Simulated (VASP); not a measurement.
A run of VASP 6.6.1 is set up as follows.

INCAR

```
  PREC = Accurate
  ENCUT = 450
  EDIFF = 1E-6
  ISMEAR = 0
  SIGMA = 0.02
  LREAL = False
  LASPH = True
  NELM = 80
  ALGO = Normal
  ISIF = 2
  LWAVE = False
  LCHARG = False
  GGA = PE
  NBANDS = 28
```

Contents of KPOINTS:

```
regular mesh
0
Gamma
  3 3 3
```

File POSCAR:

```
Sb2Au
1.0
    0.0000000000      3.3280000000      3.3280000000
    3.3280000000      0.0000000000      3.3280000000
    3.3280000000      3.3280000000      0.0000000000
Au Sb
1 2
Direct
    0.0000000000      0.0000000000      0.0000000000
    0.7500000000      0.7500000000      0.7500000000
    0.2500000000      0.2500000000      0.2500000000
```

Potentials or basis: VASP PAW PBE potentials, release 64 (Au_GW, Sb_d_GW).

Command:

```bash
$ cat potpaw_PBE.64/Au_GW/POTCAR potpaw_PBE.64/Sb_d_GW/POTCAR > POTCAR
$ mpirun -np 1 vasp_std > vasp.out
```

Task: Estimate the pressure.

Result: 8.4 GPa.

Task: What does it give for the band gap on the k mesh?

Result: None (metal or under the smearing width).

Caveat: the k mesh is coarse (spacing up to 0.55 Å⁻¹), so the values aren't converged. The run has no spin-orbit coupling, so splittings on Au, Sb are missing.

The PBE single point behind this (3 atoms in its input) took 42 s of wall time on one MPI rank of Intel Xeon Platinum 8175M (Skylake/Cascade Lake). The host was shared, so the time is rough.
